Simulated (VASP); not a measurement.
# CaPb3Se4 (P1) in VASP: a series of runs

The runs below take CaPb3Se4 through single point, with PBEsol.

All numbers are computed with VASP 6.6.1; they aren't measurements. Logs are shortened: lines on timing, memory, paths and dates and some standing lists are left out, and cuts for length are marked.

## 1. The cell of the first run

The typed cell holds 16 atoms: a = 8.940 Å, b = 8.951 Å, c = 8.951 Å, α = 60.09°, β = 60.04°, γ = 60.04°.

## 2. Single point, PBEsol

Input file INCAR:

```
ALGO = Normal
EDIFF = 1E-6
ENCUT = 400
GGA = PS
GGA_COMPAT = False
ISIF = 2
ISMEAR = -1
ISYM = -1
LASPH = True
LCHARG = False
LREAL = Auto
LWAVE = False
NBANDS = 90
NELM = 120
PREC = Accurate
SIGMA = 0.2241
```

Input file KPOINTS:

```
explicit points
4
Reciprocal
  0.25000000   0.25000000   0.25000000 2
  0.25000000   0.25000000   0.75000000 2
  0.25000000   0.75000000   0.25000000 2
  0.25000000   0.75000000   0.75000000 2
```

Input file POSCAR:

```
CaPb3Se4
1.0
    0.0000000000      0.0000000000      8.9398105178
   -4.4814753951     -6.3289264927      4.4699052589
    4.4814753951     -6.3289264927      4.4699052589
Ca Pb Se
2 6 8
Direct
    0.0088074110      0.5292776773      0.4614073950
    0.4601948581      0.5332162571      0.5140406525
    0.0199267215     -0.0221028228      0.4885278955
    0.5202542364     -0.0172395497      0.5002121365
    0.5002339016      0.4866184631      0.0034046085
   -0.0130127547      0.5075190958      0.0029433031
   -0.0107872994      0.0070954460      0.0012641075
    0.5148309448     -0.0029132636     -0.0176001679
    0.1979796981      0.2853966250      0.3062033888
    0.7441869523      0.2646623767      0.2307684051
    0.7733841772      0.7451670956      0.7321715986
    0.2666354852      0.7436337450      0.7847300322
    0.2126085998      0.2970672423      0.7248455588
    0.7367762983      0.2683503588      0.7619366903
    0.2288166532      0.7366645765      0.2691897350
    0.7728375762      0.7349756506      0.2583645323
```

Potentials or basis: VASP PAW PBE potentials, release 64 (Ca_sv, Pb_d, Se).

Started as:

```sh
$ cat potpaw_PBE.64/Ca_sv/POTCAR potpaw_PBE.64/Pb_d/POTCAR potpaw_PBE.64/Se/POTCAR > POTCAR
$ mpirun -np 1 vasp_std > vasp.out
```

OUTCAR:

```text
EDIFF = 1E-6
   ENCUT = 400
   GGA = PS
   ISIF = 2
   ISMEAR = -1
   ISYM = -1
   LASPH = True
   LREAL = Auto
   NELM = 120
   PREC = Accurate

 ion  position               nearest neighbor table
   1  0.009  0.529  0.461-   9 2.56  15 2.71  16 2.78  13 2.97
   2  0.460  0.533  0.514-
   3  0.020  0.978  0.489-  15 2.92  11 3.03   9 3.17  10 3.38  12 3.46
   4  0.520  0.983  0.500-  11 3.07  16 3.10  12 3.14  10 3.22   9 3.34  13 3.45
   5  0.500  0.487  0.003-  12 2.88  14 2.91  10 2.99   9 3.25  15 3.27  11 3.37
   6  0.987  0.508  0.003-  16 3.07  10 3.08  11 3.08  13 3.11  12 3.29   9 3.30
   7  0.989  0.007  0.001-  12 3.06  10 3.09  16 3.10  14 3.12  15 3.22  13 3.27
   8  0.515  0.997  0.982-  14 3.14  11 3.18  16 3.38  15 3.46
   9  0.198  0.285  0.306-   1 2.56   3 3.17   5 3.25   6 3.30   4 3.34
  10  0.744  0.265  0.231-   5 2.99   6 3.08   7 3.09   4 3.22   3 3.38
  11  0.773  0.745  0.732-   3 3.03   4 3.07   6 3.08   8 3.18   5 3.37
  12  0.267  0.744  0.785-   5 2.88   7 3.06   4 3.14   6 3.29   3 3.46
  13  0.213  0.297  0.725-   1 2.97   6 3.11   7 3.27   4 3.45
  14  0.737  0.268  0.762-   5 2.91   7 3.12   8 3.14
  15  0.229  0.737  0.269-   1 2.71   3 2.92   7 3.22   5 3.27   8 3.46
  16  0.773  0.735  0.258-   1 2.78   6 3.07   4 3.10   7 3.10   8 3.38

IMPORTANT INFORMATION: All symmetrisations will be switched off!
NOSYMM: (Re-)initialisation of all symmetry stuff for point group C_1.

----------------------------------------------------------------------------------------

                                     Primitive cell

  volume of cell :     507.1184

  direct lattice vectors                    reciprocal lattice vectors
     0.000000000  0.000000000  8.939810518     0.000000000  0.079002340  0.111859194
    -4.481475395 -6.328926493  4.469905259    -0.111570399 -0.079002340  0.000000000
     4.481475395 -6.328926493  4.469905259     0.111570399 -0.079002340  0.000000000

  length of vectors
     8.939810518  8.950920919  8.950920919     0.136944693  0.136708901  0.136708901

  position of ions in fractional coordinates (direct lattice)
     0.008807411  0.529277677  0.461407395
     0.460194858  0.533216257  0.514040653
     0.019926721  0.977897177  0.488527895
     0.520254236  0.982760450  0.500212136
     0.500233902  0.486618463  0.003404608
     0.986987245  0.507519096  0.002943303
[... 8 lines left out ...]
     0.228816653  0.736664576  0.269189735
     0.772837576  0.734975651  0.258364532

  ion indices of the primitive-cell ions
   primitive index   ion index
                 1           1
                 2           2
                 3           3
                 4           4
                 5           5
                 6           6
[... 8 lines left out ...]
                15          15
[... 42 lines left out ...]
   POTIM  = 0.5000    time-step for ionic-motion
   TEBEG  =    0.0;   TEEND  =   0.0 temperature during run
   PSTRESS=    0.0 pullay stress
   NELECT =     152.0000    total number of electrons
   NUPDOWN=      -1.0000    fix difference up-down
   EMIN   =  10.00;   EMAX   =-10.00  energy-range for DOS
   EFERMI =   0.00;   METHOD = LEGACY
   ISMEAR =    -1;   SIGMA  =   0.22  broadening in eV -4-tet -1-fermi 0-gaus
   EFERMI_NEDOS =   21; number of points for ismear=-14 and -15
   IALGO  =     38    algorithm
   IMIX   =      4    mixing-type and parameters
     AMIX     =   0.40;   BMIX     =  1.00
     AMIX_MAG =   1.60;   BMIX_MAG =  1.00
  volume/ion in A,a.u.               =      31.69       213.89
  Fermi-wavevector in a.u.,A,eV,Ry     =   1.095602  2.070388 16.331674  1.200344
  Thomas-Fermi vector in A             =   2.231929
   LORBIT       =      0    0 simple, 1 ext, 2 COOP (PROOUT), +10 PAW based schemes
   GGA     = PS    functional components
   LHFCALC =     F    Hartree Fock is set to
   AEXX    =    0.0000 exact exchange contribution
   IVDW    =     0    specifies the selected vdW correction
   LEPSILON=     F    determine dielectric tensor
   LRPA    =     F    only Hartree local field effects (RPA)
 non-spin polarized calculation
  energy-cutoff  :      400.00
  volume of cell :      507.12
 maximum number of plane-waves:      9226
 NGX is ok and might be reduce to    60
   NGX = 29   NGY = 29   NGZ = 29

 number of electron     152.0000006 magnetization

 Free energy of the ion-electron system (eV)
  ---------------------------------------------------
  ext. energy  EPLUGINS =         0.00000000
  ---------------------------------------------------
  free energy    TOTEN  =       -70.85304242 eV

  energy without entropy =      -70.67725601  energy(sigma->0) =      -70.76514921

 E-fermi :   3.6709     XC(G=0):  -9.0512

 val. band max:        2.8008137274   @ k =   0.2500   0.2500   0.7500
 cond. band min:       4.3119594595   @ k =   0.2500   0.2500   0.2500
 fundamental gap:      1.5111457321
 Fermi energy:         3.6708847295

 k-point     1 :       0.2500    0.2500    0.2500
  band No.  band energies     occupation
      1     -37.8322      2.00000
      2     -36.3939      2.00000
      3     -18.9120      2.00000
      4     -18.8882      2.00000
      5     -18.8661      2.00000
      6     -17.6113      2.00000
[... 353 lines left out ...]
     87       6.2104      0.00002
     88       6.3465      0.00001
 [bands above 88 left out]

------------------------ aborting loop because EDIFF is reached ----------------------------------------

  FORCE on cell =-STRESS in cart. coord.  units (eV):
  Direction    XX          YY          ZZ          XY          YZ          ZX
  --------------------------------------------------------------------------------------
  -------------------------------------------------------------------------------------
  Total      -12.7541542     -8.6742190    -13.1934169      0.6953649      0.4027941      0.9602504
  in kB      -40.2951586    -27.4051124    -41.6829542      2.1969185      1.2725775      3.0337912
  external PRESSURE =     -36.4610751 kB  Pullay stress =       0.0000000 kB

 VOLUME and BASIS-vectors are now :
 -----------------------------------------------------------------------------
  energy-cutoff  :      400.00
  volume of cell :      507.12
      direct lattice vectors                 reciprocal lattice vectors
     0.000000000  0.000000000  8.939810518     0.000000000  0.079002340  0.111859194
    -4.481475395 -6.328926493  4.469905259    -0.111570399 -0.079002340  0.000000000
     4.481475395 -6.328926493  4.469905259     0.111570399 -0.079002340  0.000000000

 POSITION                                       TOTAL-FORCE (eV/Angst)
 -----------------------------------------------------------------------------------
     -0.30416     -6.26997      4.50701         0.925383     -1.516308     -0.185071
     -0.08594     -6.62801      8.79519         0.364127      0.275774      0.108957
     -2.19310     -9.28090      6.73292        -0.286519     -0.381652     -0.097689
     -2.16253     -9.38562     11.27972        -0.225029     -0.330472     -0.165581
     -2.16551     -3.10132      6.66235         0.357670     -0.051591     -0.003458
     -2.26124     -3.23068     11.10520         0.310650      0.376109      0.123086
[... 8 lines left out ...]
     -2.09498     -6.36598      6.54165        -0.753950     -0.245833      1.114737
     -2.13592     -6.28678     11.34916        -0.574081     -0.435311     -1.041578
 -----------------------------------------------------------------------------------
    total drift:                                0.000861      0.012123     -0.002316

  FREE ENERGIE OF THE ION-ELECTRON SYSTEM (eV)
  ---------------------------------------------------
  free  energy   TOTEN  =       -70.8530424174 eV

  energy  without entropy=      -70.6772560075  energy(sigma->0) =      -70.76514921
```

OSZICAR:

```text
N       E                     dE             d eps       ncg     rms          rms(c)
DAV:   1     0.155243270735E+04    0.15524E+04   -0.59020E+04   720   0.138E+03
DAV:   2     0.155279826082E+03   -0.13972E+04   -0.13575E+04   758   0.417E+02
DAV:   3    -0.594782204952E+02   -0.21476E+03   -0.20831E+03   990   0.183E+02
DAV:   4    -0.739435357372E+02   -0.14465E+02   -0.14390E+02   976   0.498E+01
DAV:   5    -0.748823383529E+02   -0.93880E+00   -0.93772E+00  1200   0.903E+00    0.915E+00
DAV:   6    -0.708723826323E+02    0.40100E+01   -0.86717E+00  1048   0.113E+01    0.497E+00
DAV:   7    -0.708519818586E+02    0.20401E-01   -0.29815E+00   936   0.506E+00    0.263E+00
DAV:   8    -0.708565427317E+02   -0.45609E-02   -0.41524E-01   878   0.275E+00    0.110E+00
DAV:   9    -0.708517214625E+02    0.48213E-02   -0.69925E-02   968   0.958E-01    0.259E-01
DAV:  10    -0.708525930497E+02   -0.87159E-03   -0.11618E-02  1152   0.317E-01    0.169E-01
DAV:  11    -0.708529428090E+02   -0.34976E-03   -0.13495E-03  1088   0.111E-01    0.683E-02
DAV:  12    -0.708530262881E+02   -0.83479E-04   -0.25456E-04  1032   0.553E-02    0.252E-02
DAV:  13    -0.708530425243E+02   -0.16236E-04   -0.73875E-05   880   0.354E-02    0.773E-03
DAV:  14    -0.708530419087E+02    0.61559E-06   -0.11236E-05   816   0.113E-02    0.441E-03
DAV:  15    -0.708530424174E+02   -0.50870E-06   -0.31455E-06   648   0.503E-03
   1 F= -.70853042E+02 E0= -.70765149E+02  d E =-.175786E+00
```

Wall time 2 min (1 thread of Intel Xeon 6975P-C (Granite Rapids), shared host); peak memory 0.53 GiB.

What came out:

* Free energy: -70.8530 eV
* Pressure: -3.6 GPa
* Largest force: 2.469 eV/Å
* Band gap on the k mesh: 1.51 eV (least direct gap 1.57 eV)

Forces in eV/Å, atoms in the order of the input:
```
Ca   0.925 -1.516 -0.185
Ca   0.364  0.276  0.109
Pb  -0.287 -0.382 -0.098
Pb  -0.225 -0.330 -0.166
Pb   0.358 -0.052 -0.003
Pb   0.311  0.376  0.123
Pb  -0.347 -0.162  0.093
Pb  -0.368  0.136  0.140
Se   0.021  2.468  0.083
Se   0.539 -0.293  0.487
Se  -0.016 -0.716 -0.192
Se  -0.760  0.609 -0.700
Se   0.572 -0.005  0.790
Se   0.241  0.272 -0.554
Se  -0.754 -0.246  1.115
Se  -0.574 -0.435 -1.042
```

Stress tensor (GPa, compression positive):
```
-4.03  0.22  0.30
 0.22 -2.74  0.13
 0.30  0.13 -4.17
```

Caveat: the cell stands under tension; the atoms stand as in a frame of molecular dynamics; the PAW data sets were made with another functional, which shifts forces and pressure a little; spin-orbit coupling is left out, which moves the levels of the heavy elements; a shifted mesh leaves out Γ, where band edges can lie.

## 3. Single point, PBEsol

Input file INCAR:

```
PREC = Accurate
ENCUT = 400
EDIFF = 1E-6
ISMEAR = -1
SIGMA = 0.2241
LREAL = Auto
LASPH = True
NELM = 120
ALGO = Normal
ISIF = 2
LWAVE = False
LCHARG = False
GGA = PS
NBANDS = 90
GGA_COMPAT = False
ISYM = -1
```

KPOINTS is that of step 2.

Input file POSCAR:

```
CaPb3Se4
1.0
    0.0000000000      0.0000000000      8.9398105178
   -4.4814753951     -6.3289264927      4.4699052589
    4.4814753951     -6.3289264927      4.4699052589
Ca Pb Se
2 6 8
Direct
    0.0040224575      0.5429146103      0.4584515783
    0.4444583225      0.5438784489      0.5217926420
    0.0284848578     -0.0313695612      0.4832569394
    0.5288788212     -0.0243938486      0.5003246409
    0.5002941706      0.4799891648      0.0055152890
   -0.0183675634      0.5100680144      0.0043577739
   -0.0157650618      0.0110635091      0.0014706861
    0.5219661605     -0.0037978337     -0.0263854842
    0.1833616140      0.2929086310      0.3230504901
    0.7448493736      0.2678611746      0.2227804853
    0.7790008626      0.7473325099      0.7282434840
    0.2709595333      0.7442002739      0.7980736032
    0.1987810995      0.3119850659      0.7199092067
    0.7291835226      0.2707549683      0.7719278638
    0.2227142135      0.7384049843      0.2716441934
    0.7779377578      0.7358382962      0.2569406541
```

Potentials or basis: VASP PAW PBE potentials, release 64 (Ca_sv, Pb_d, Se).

Started as:

```sh
$ cat potpaw_PBE.64/Ca_sv/POTCAR potpaw_PBE.64/Pb_d/POTCAR potpaw_PBE.64/Se/POTCAR > POTCAR
$ mpirun -np 1 vasp_std > vasp.out
```

It took 2.2 min on 1 thread of Intel Xeon 6975P-C (Granite Rapids), shared host; peak memory 0.53 GiB.

The run converged. Its results:

```yaml
Free_energy: -69.8527 eV
Pressure: -2.5 GPa
Largest_force: 3.085 eV/Å
Band_gap_on_the_k_mesh: 1.32 eV (least direct gap 1.39 eV)
```

Forces in eV/Å, atoms in the order of the input:
```
Ca   1.149 -1.854 -0.310
Ca   0.448  0.324  0.127
Pb  -0.474 -0.718 -0.063
Pb  -0.291 -0.379 -0.256
Pb   0.578 -0.346 -0.007
Pb   0.435  0.491  0.194
Pb  -0.398 -0.190  0.164
Pb  -0.360  0.087  0.176
Se   0.127  3.082  0.057
Se   0.704 -0.395  0.634
Se   0.015 -0.829 -0.270
Se  -1.047  0.823 -0.913
Se   0.702 -0.071  0.992
Se   0.190  0.573 -0.676
Se  -1.035 -0.047  1.513
Se  -0.744 -0.551 -1.363
```

Stress tensor (GPa, compression positive):
```
-3.03  0.43  0.54
 0.43 -1.09  0.18
 0.54  0.18 -3.27
```

Levels at points of the mesh, in eV from the valence-band top:
```tsv
k point	band 72	band 73	band 74	band 75	band 76	band 77	band 78	band 79	band 80	band 81
(0.25, 0.25, 0.25)	-0.75	-0.70	-0.61	-0.19	-0.07	1.32	1.56	1.71	1.92	2.27
```

Caveat: the atoms stand as in a frame of molecular dynamics; the PAW data sets were made with another functional, which shifts forces and pressure a little; spin-orbit coupling is left out, which moves the levels of the heavy elements; a shifted mesh leaves out Γ, where band edges can lie.
